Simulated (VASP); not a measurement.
# NaGa3 (Pm-3m) in VASP: single point with LDA

Aim: the single point of NaGa3 with LDA.

Everything below comes from runs of VASP 6.6.1. Logs are shortened: lines on timing, memory, paths and dates and some standing lists are left out, and cuts for length are marked.

## 1. The cell of the first run

The structure is cubic, space group Pm-3m (No. 221). The conventional cell has a = 4.275 Å, b = 4.275 Å, c = 4.275 Å, α = 90.00°, β = 90.00°, γ = 90.00°. Na (site symmetry m-3m) has 12 Ga at 3.02 Å within 4.0 Å. Ga (site symmetry 4/mmm) has 4 Na at 3.02 Å and 8 Ga at 3.02 Å within 4.0 Å.

## 2. Single point, LDA

INCAR

```
ALGO     = Normal         # electronic algorithm
EDIFF    = 1E-6           # SCF threshold, eV
ENCUT    = 500            # plane-wave cutoff, eV
GGA_COMPAT= False        
ISIF     = 2              # what is computed and relaxed
ISMEAR   = -1             # smearing method
LASPH    = True           # aspherical terms in the spheres
LCHARG   = False          # write CHGCAR
LREAL    = False          # projectors in reciprocal space
LWAVE    = False          # write WAVECAR
NBANDS   = 31             # bands
NELM     = 120            # most SCF steps
PREC     = Accurate       # precision mode
SIGMA    = 0.1            # smearing width, eV
```

KPOINTS

```
k-points
0
Gamma
  5 5 5
```

POSCAR

```
NaGa3
1.0
    4.2753430000      0.0000000000      0.0000000000
    0.0000000000      4.2753430000      0.0000000000
    0.0000000000      0.0000000000      4.2753430000
Na Ga
1 3
Direct
    0.0000000000      0.0000000000      0.0000000000
    0.0000000000      0.5000000000      0.5000000000
    0.5000000000      0.0000000000      0.5000000000
    0.5000000000      0.5000000000      0.0000000000
```

Potentials or basis: VASP PAW LDA potentials, release 64 (Na_pv, Ga_d).

Launch:

```bash
$ cat potpaw_LDA.64/Na_pv/POTCAR potpaw_LDA.64/Ga_d/POTCAR > POTCAR
$ mpirun -np 1 vasp_std > vasp.out
```

OUTCAR:

```text
EDIFF = 1E-6
   ENCUT = 500
   ISIF = 2
   ISMEAR = -1
   LASPH = True
   LREAL = False
   NELM = 120
   PREC = Accurate

 ion  position               nearest neighbor table
   1  0.000  0.000  0.000-
   2  0.000  0.500  0.500-
   3  0.500  0.000  0.500-
   4  0.500  0.500  0.000-

  LATTYP: Found a simple cubic cell.
 ALAT       =     4.2753430000

  Lattice vectors:

 A1 = (   4.2753430000,   0.0000000000,   0.0000000000)
 A2 = (   0.0000000000,   4.2753430000,   0.0000000000)
 A3 = (   0.0000000000,   0.0000000000,   4.2753430000)

Analysis of symmetry for initial positions (statically):
=====================================================================
 Subroutine PRICEL returns:
 Original cell was already a primitive cell.

 Routine SETGRP: Setting up the symmetry group for a
 simple cubic supercell.

 Subroutine GETGRP returns: Found 48 space group operations
 (whereof 48 operations were pure point group operations)
 out of a pool of 48 trial point group operations.

The static configuration has the point symmetry O_h .

Analysis of symmetry for dynamics (positions and initial velocities):
=====================================================================
 Subroutine PRICEL returns:
 Original cell was already a primitive cell.

 Routine SETGRP: Setting up the symmetry group for a
 simple cubic supercell.

 Subroutine GETGRP returns: Found 48 space group operations
 (whereof 48 operations were pure point group operations)
 out of a pool of 48 trial point group operations.

The dynamic configuration has the point symmetry O_h .

 Subroutine INISYM returns: Found 48 space group operations
 (whereof 48 operations are pure point group operations),
 and found     1 'primitive' translations

----------------------------------------------------------------------------------------

                                     Primitive cell

  volume of cell :      78.1471

  direct lattice vectors                    reciprocal lattice vectors
     4.275343000  0.000000000  0.000000000     0.233899362  0.000000000  0.000000000
     0.000000000  4.275343000  0.000000000     0.000000000  0.233899362  0.000000000
     0.000000000  0.000000000  4.275343000     0.000000000  0.000000000  0.233899362

  length of vectors
     4.275343000  4.275343000  4.275343000     0.233899362  0.233899362  0.233899362

  position of ions in fractional coordinates (direct lattice)
     0.000000000  0.000000000  0.000000000
     0.000000000  0.500000000  0.500000000
     0.500000000  0.000000000  0.500000000
     0.500000000  0.500000000  0.000000000

  ion indices of the primitive-cell ions
   primitive index   ion index
                 1           1
                 2           2
                 3           3
                 4           4

----------------------------------------------------------------------------------------

 KPOINTS: k-points

Automatic generation of k-mesh.
 Grid dimensions read from file:
 generate k-points for:    5    5    5

 Generating k-lattice:

  Cartesian coordinates                     Fractional coordinates (reciprocal lattice)
     0.046779872  0.000000000  0.000000000     0.200000000  0.000000000  0.000000000
     0.000000000  0.046779872  0.000000000     0.000000000  0.200000000  0.000000000
     0.000000000  0.000000000  0.046779872     0.000000000  0.000000000  0.200000000

  Length of vectors
     0.046779872  0.046779872  0.046779872

  Shift w.r.t. Gamma in fractional coordinates (k-lattice)
     0.000000000  0.000000000  0.000000000

 Subroutine IBZKPT returns following result:
 ===========================================

 Found     10 irreducible k-points:

 Following reciprocal coordinates:
            Coordinates               Weight
  0.000000  0.000000  0.000000      1.000000
  0.200000  0.000000  0.000000      6.000000
  0.400000  0.000000  0.000000      6.000000
  0.200000  0.200000  0.000000     12.000000
  0.400000  0.200000  0.000000     24.000000
  0.400000  0.400000  0.000000     12.000000
  0.200000  0.200000  0.200000      8.000000
  0.400000  0.200000  0.200000     24.000000
  0.400000  0.400000  0.200000     24.000000
  0.400000  0.400000  0.400000      8.000000
   k-points           NKPTS =     10   k-points in BZ     NKDIM =     10   number of bands    NBANDS=     31
   number of dos      NEDOS =    301   number of ions     NIONS =      4
   total plane-waves  NPLWV =  32768
   dimension x,y,z NGX =    32 NGY =   32 NGZ =   32
   dimension x,y,z NGXF=    64 NGYF=   64 NGZF=   64
   ions per type =               1   3
   NGX,Y,Z   is equivalent  to a cutoff of  12.44, 12.44, 12.44 a.u.
   NGXF,Y,Z  is equivalent  to a cutoff of  24.89, 24.89, 24.89 a.u.
 SYSTEM =  unknown system
   PREC   = accura    normal or accurate (medium, high low for compatibility)
   ISTART =      0    job   : 0-new  1-cont  2-samecut
   ICHARG =      2    charge: 1-file 2-atom 10-const
   ISPIN  =      1    spin polarized calculation?
   LNONCOLLINEAR =      F non collinear calculations
   LSORBIT =      F    spin-orbit coupling
   LASPH  =      T    aspherical Exc in radial PAW
   ENCUT  =  500.0 eV  36.75 Ry    6.06 a.u.   7.79  7.79  7.79*2*pi/ulx,y,z
   NELM   =    120;   NELMIN=  2; NELMDL= -5     # of ELM steps
   EDIFF  = 0.1E-05   stopping-criterion for ELM
   LREAL  =      F    real-space projection
   EDIFFG = 0.1E-04   stopping-criterion for IOM
   NSW    =      0    number of steps for IOM
   IBRION =     -1    ionic relax: 0-MD 1-quasi-New 2-CG
   NFREE  =      0    steps in history (QN), initial steepest desc. (CG)
   ISIF   =      2    stress and relaxation
   ISYM   =      2    0-nonsym 1-usesym 2-fastsym
   POTIM  = 0.5000    time-step for ionic-motion
   TEBEG  =    0.0;   TEEND  =   0.0 temperature during run
   PSTRESS=    0.0 pullay stress
   NELECT =      46.0000    total number of electrons
   NUPDOWN=      -1.0000    fix difference up-down
   EMIN   =  10.00;   EMAX   =-10.00  energy-range for DOS
   EFERMI =   0.00;   METHOD = LEGACY
   ISMEAR =    -1;   SIGMA  =   0.10  broadening in eV -4-tet -1-fermi 0-gaus
   EFERMI_NEDOS =   21; number of points for ismear=-14 and -15
   IALGO  =     38    algorithm
   IMIX   =      4    mixing-type and parameters
     AMIX     =   0.40;   BMIX     =  1.00
     AMIX_MAG =   1.60;   BMIX_MAG =  1.00
  volume/ion in A,a.u.               =      19.54       131.84
  Fermi-wavevector in a.u.,A,eV,Ry     =   1.372007  2.592718 25.611668  1.882405
  Thomas-Fermi vector in A             =   2.497653
   LORBIT       =      0    0 simple, 1 ext, 2 COOP (PROOUT), +10 PAW based schemes
   GGA     = CA    functional components
   LHFCALC =     F    Hartree Fock is set to
   AEXX    =    0.0000 exact exchange contribution
   IVDW    =     0    specifies the selected vdW correction
   LEPSILON=     F    determine dielectric tensor
   LRPA    =     F    only Hartree local field effects (RPA)
 non-spin polarized calculation
  energy-cutoff  :      500.00
  volume of cell :       78.15
 maximum number of plane-waves:      1993
 NGX is ok and might be reduce to    32
   NGX = 15   NGY = 15   NGZ = 15

 number of electron      45.9999976 magnetization

 Free energy of the ion-electron system (eV)
  ---------------------------------------------------
  ext. energy  EPLUGINS =         0.00000000
  ---------------------------------------------------
  free energy    TOTEN  =       -12.15173237 eV

  energy without entropy =      -12.06514431  energy(sigma->0) =      -12.10843834

 E-fermi :   4.0860     XC(G=0): -10.5835

 val. band max:        3.8158459104   @ k =   0.4000   0.0000   0.0000
 cond. band min:       4.1099723236   @ k =   0.4000   0.4000   0.2000
 fundamental gap:      0.2941264132
 Fermi energy:         4.0859658238

 k-point     1 :       0.0000    0.0000    0.0000
  band No.  band energies     occupation
      1     -19.7750      2.00000
      2     -19.7750      2.00000
      3     -19.7750      2.00000
      4     -10.9104      2.00000
      5     -10.9097      2.00000
      6     -10.9097      2.00000
[... 23 lines left out ...]
     30      11.4970      0.00000
     31      11.4970      0.00000

 k-point     2 :       0.2000    0.0000    0.0000
  band No.  band energies     occupation
      1     -19.7781      2.00000
      2     -19.7750      2.00000
      3     -19.7750      2.00000
      4     -10.9043      2.00000
      5     -10.8888      2.00000
      6     -10.8835      2.00000
[... 23 lines left out ...]
     30      10.9129      0.00000
     31      10.9129      0.00000

 k-point     3 :       0.4000    0.0000    0.0000
  band No.  band energies     occupation
      1     -19.7831      2.00000
      2     -19.7748      2.00000
      3     -19.7748      2.00000
      4     -10.8949      2.00000
      5     -10.8447      2.00000
      6     -10.8151      2.00000
[... 23 lines left out ...]
     30      11.1414      0.00000
     31      11.8032      0.00000

 k-point     4 :       0.2000    0.2000    0.0000
  band No.  band energies     occupation
      1     -19.7782      2.00000
      2     -19.7776      2.00000
      3     -19.7749      2.00000
      4     -10.8872      2.00000
      5     -10.8801      2.00000
      6     -10.8699      2.00000
[... 23 lines left out ...]
     30       9.5431      0.00000
     31      11.3040      0.00000

 k-point     5 :       0.4000    0.2000    0.0000
  band No.  band energies     occupation
      1     -19.7827      2.00000
      2     -19.7775      2.00000
      3     -19.7747      2.00000
      4     -10.8728      2.00000
      5     -10.8428      2.00000
      6     -10.8104      2.00000
[... 23 lines left out ...]
     30      10.1827      0.00000
     31      12.2530      0.00000

 k-point     6 :       0.4000    0.4000    0.0000
  band No.  band energies     occupation
      1     -19.7820      2.00000
      2     -19.7817      2.00000
      3     -19.7746      2.00000
      4     -10.8379      2.00000
      5     -10.8265      2.00000
      6     -10.8159      2.00000
[... 23 lines left out ...]
     30      11.3337      0.00000
     31      11.7528      0.00000

 k-point     7 :       0.2000    0.2000    0.2000
  band No.  band energies     occupation
      1     -19.7782      2.00000
      2     -19.7774      2.00000
      3     -19.7774      2.00000
      4     -10.8872      2.00000
      5     -10.8597      2.00000
      6     -10.8597      2.00000
[... 23 lines left out ...]
     30      11.7612      0.00000
     31      11.7613      0.00000

 k-point     8 :       0.4000    0.2000    0.2000
  band No.  band energies     occupation
      1     -19.7822      2.00000
      2     -19.7775      2.00000
      3     -19.7770      2.00000
      4     -10.8682      2.00000
      5     -10.8360      2.00000
      6     -10.8216      2.00000
[... 23 lines left out ...]
     30      10.6129      0.00000
     31      11.7760      0.00000

 k-point     9 :       0.4000    0.4000    0.2000
  band No.  band energies     occupation
      1     -19.7815      2.00000
      2     -19.7812      2.00000
      3     -19.7768      2.00000
      4     -10.8488      2.00000
      5     -10.8284      2.00000
      6     -10.8157      2.00000
[... 23 lines left out ...]
     30      11.6561      0.00000
     31      12.8606      0.00000

 k-point    10 :       0.4000    0.4000    0.4000
  band No.  band energies     occupation
      1     -19.7808      2.00000
      2     -19.7804      2.00000
      3     -19.7804      2.00000
      4     -10.8546      2.00000
      5     -10.8360      2.00000
      6     -10.8348      2.00000
[... 23 lines left out ...]
     30      13.3218      0.00000
     31      13.3218      0.00000

------------------------ aborting loop because EDIFF is reached ----------------------------------------

  FORCE on cell =-STRESS in cart. coord.  units (eV):
  Direction    XX          YY          ZZ          XY          YZ          ZX
  --------------------------------------------------------------------------------------
  -------------------------------------------------------------------------------------
  Total       -1.6587248     -1.6587248     -1.6587248     -0.0000000      0.0000000     -0.0000000
  in kB      -34.0072911    -34.0072911    -34.0072911     -0.0000000      0.0000000     -0.0000000
  external PRESSURE =     -34.0072911 kB  Pullay stress =       0.0000000 kB

 VOLUME and BASIS-vectors are now :
 -----------------------------------------------------------------------------
  energy-cutoff  :      500.00
  volume of cell :       78.15
      direct lattice vectors                 reciprocal lattice vectors
     4.275343000  0.000000000  0.000000000     0.233899362  0.000000000  0.000000000
     0.000000000  4.275343000  0.000000000     0.000000000  0.233899362  0.000000000
     0.000000000  0.000000000  4.275343000     0.000000000  0.000000000  0.233899362

 POSITION                                       TOTAL-FORCE (eV/Angst)
 -----------------------------------------------------------------------------------
      0.00000      0.00000      0.00000         0.000000      0.000000      0.000000
      0.00000      2.13767      2.13767         0.000000      0.000000      0.000000
      2.13767      0.00000      2.13767         0.000000      0.000000      0.000000
      2.13767      2.13767      0.00000         0.000000      0.000000      0.000000
 -----------------------------------------------------------------------------------
    total drift:                                0.000000     -0.000000     -0.000000

  FREE ENERGIE OF THE ION-ELECTRON SYSTEM (eV)
  ---------------------------------------------------
  free  energy   TOTEN  =       -12.1517323670 eV

  energy  without entropy=      -12.0651443062  energy(sigma->0) =      -12.10843834
```

It took 8.2 s on 1 thread of Intel Xeon 8259CL, shared host; peak memory 0.16 GiB.

Results:

| Quantity | Value |
| --- | --- |
| Free energy | -12.1517 eV |
| Pressure | -3.4 GPa |
| Band gap on the k mesh | zero (bands 23 and 24 overlap by 3.02 eV) |

Caveat: the cell stands under tension.

The gap in the log of VASP goes by the Fermi energy; the results here count the filled bands.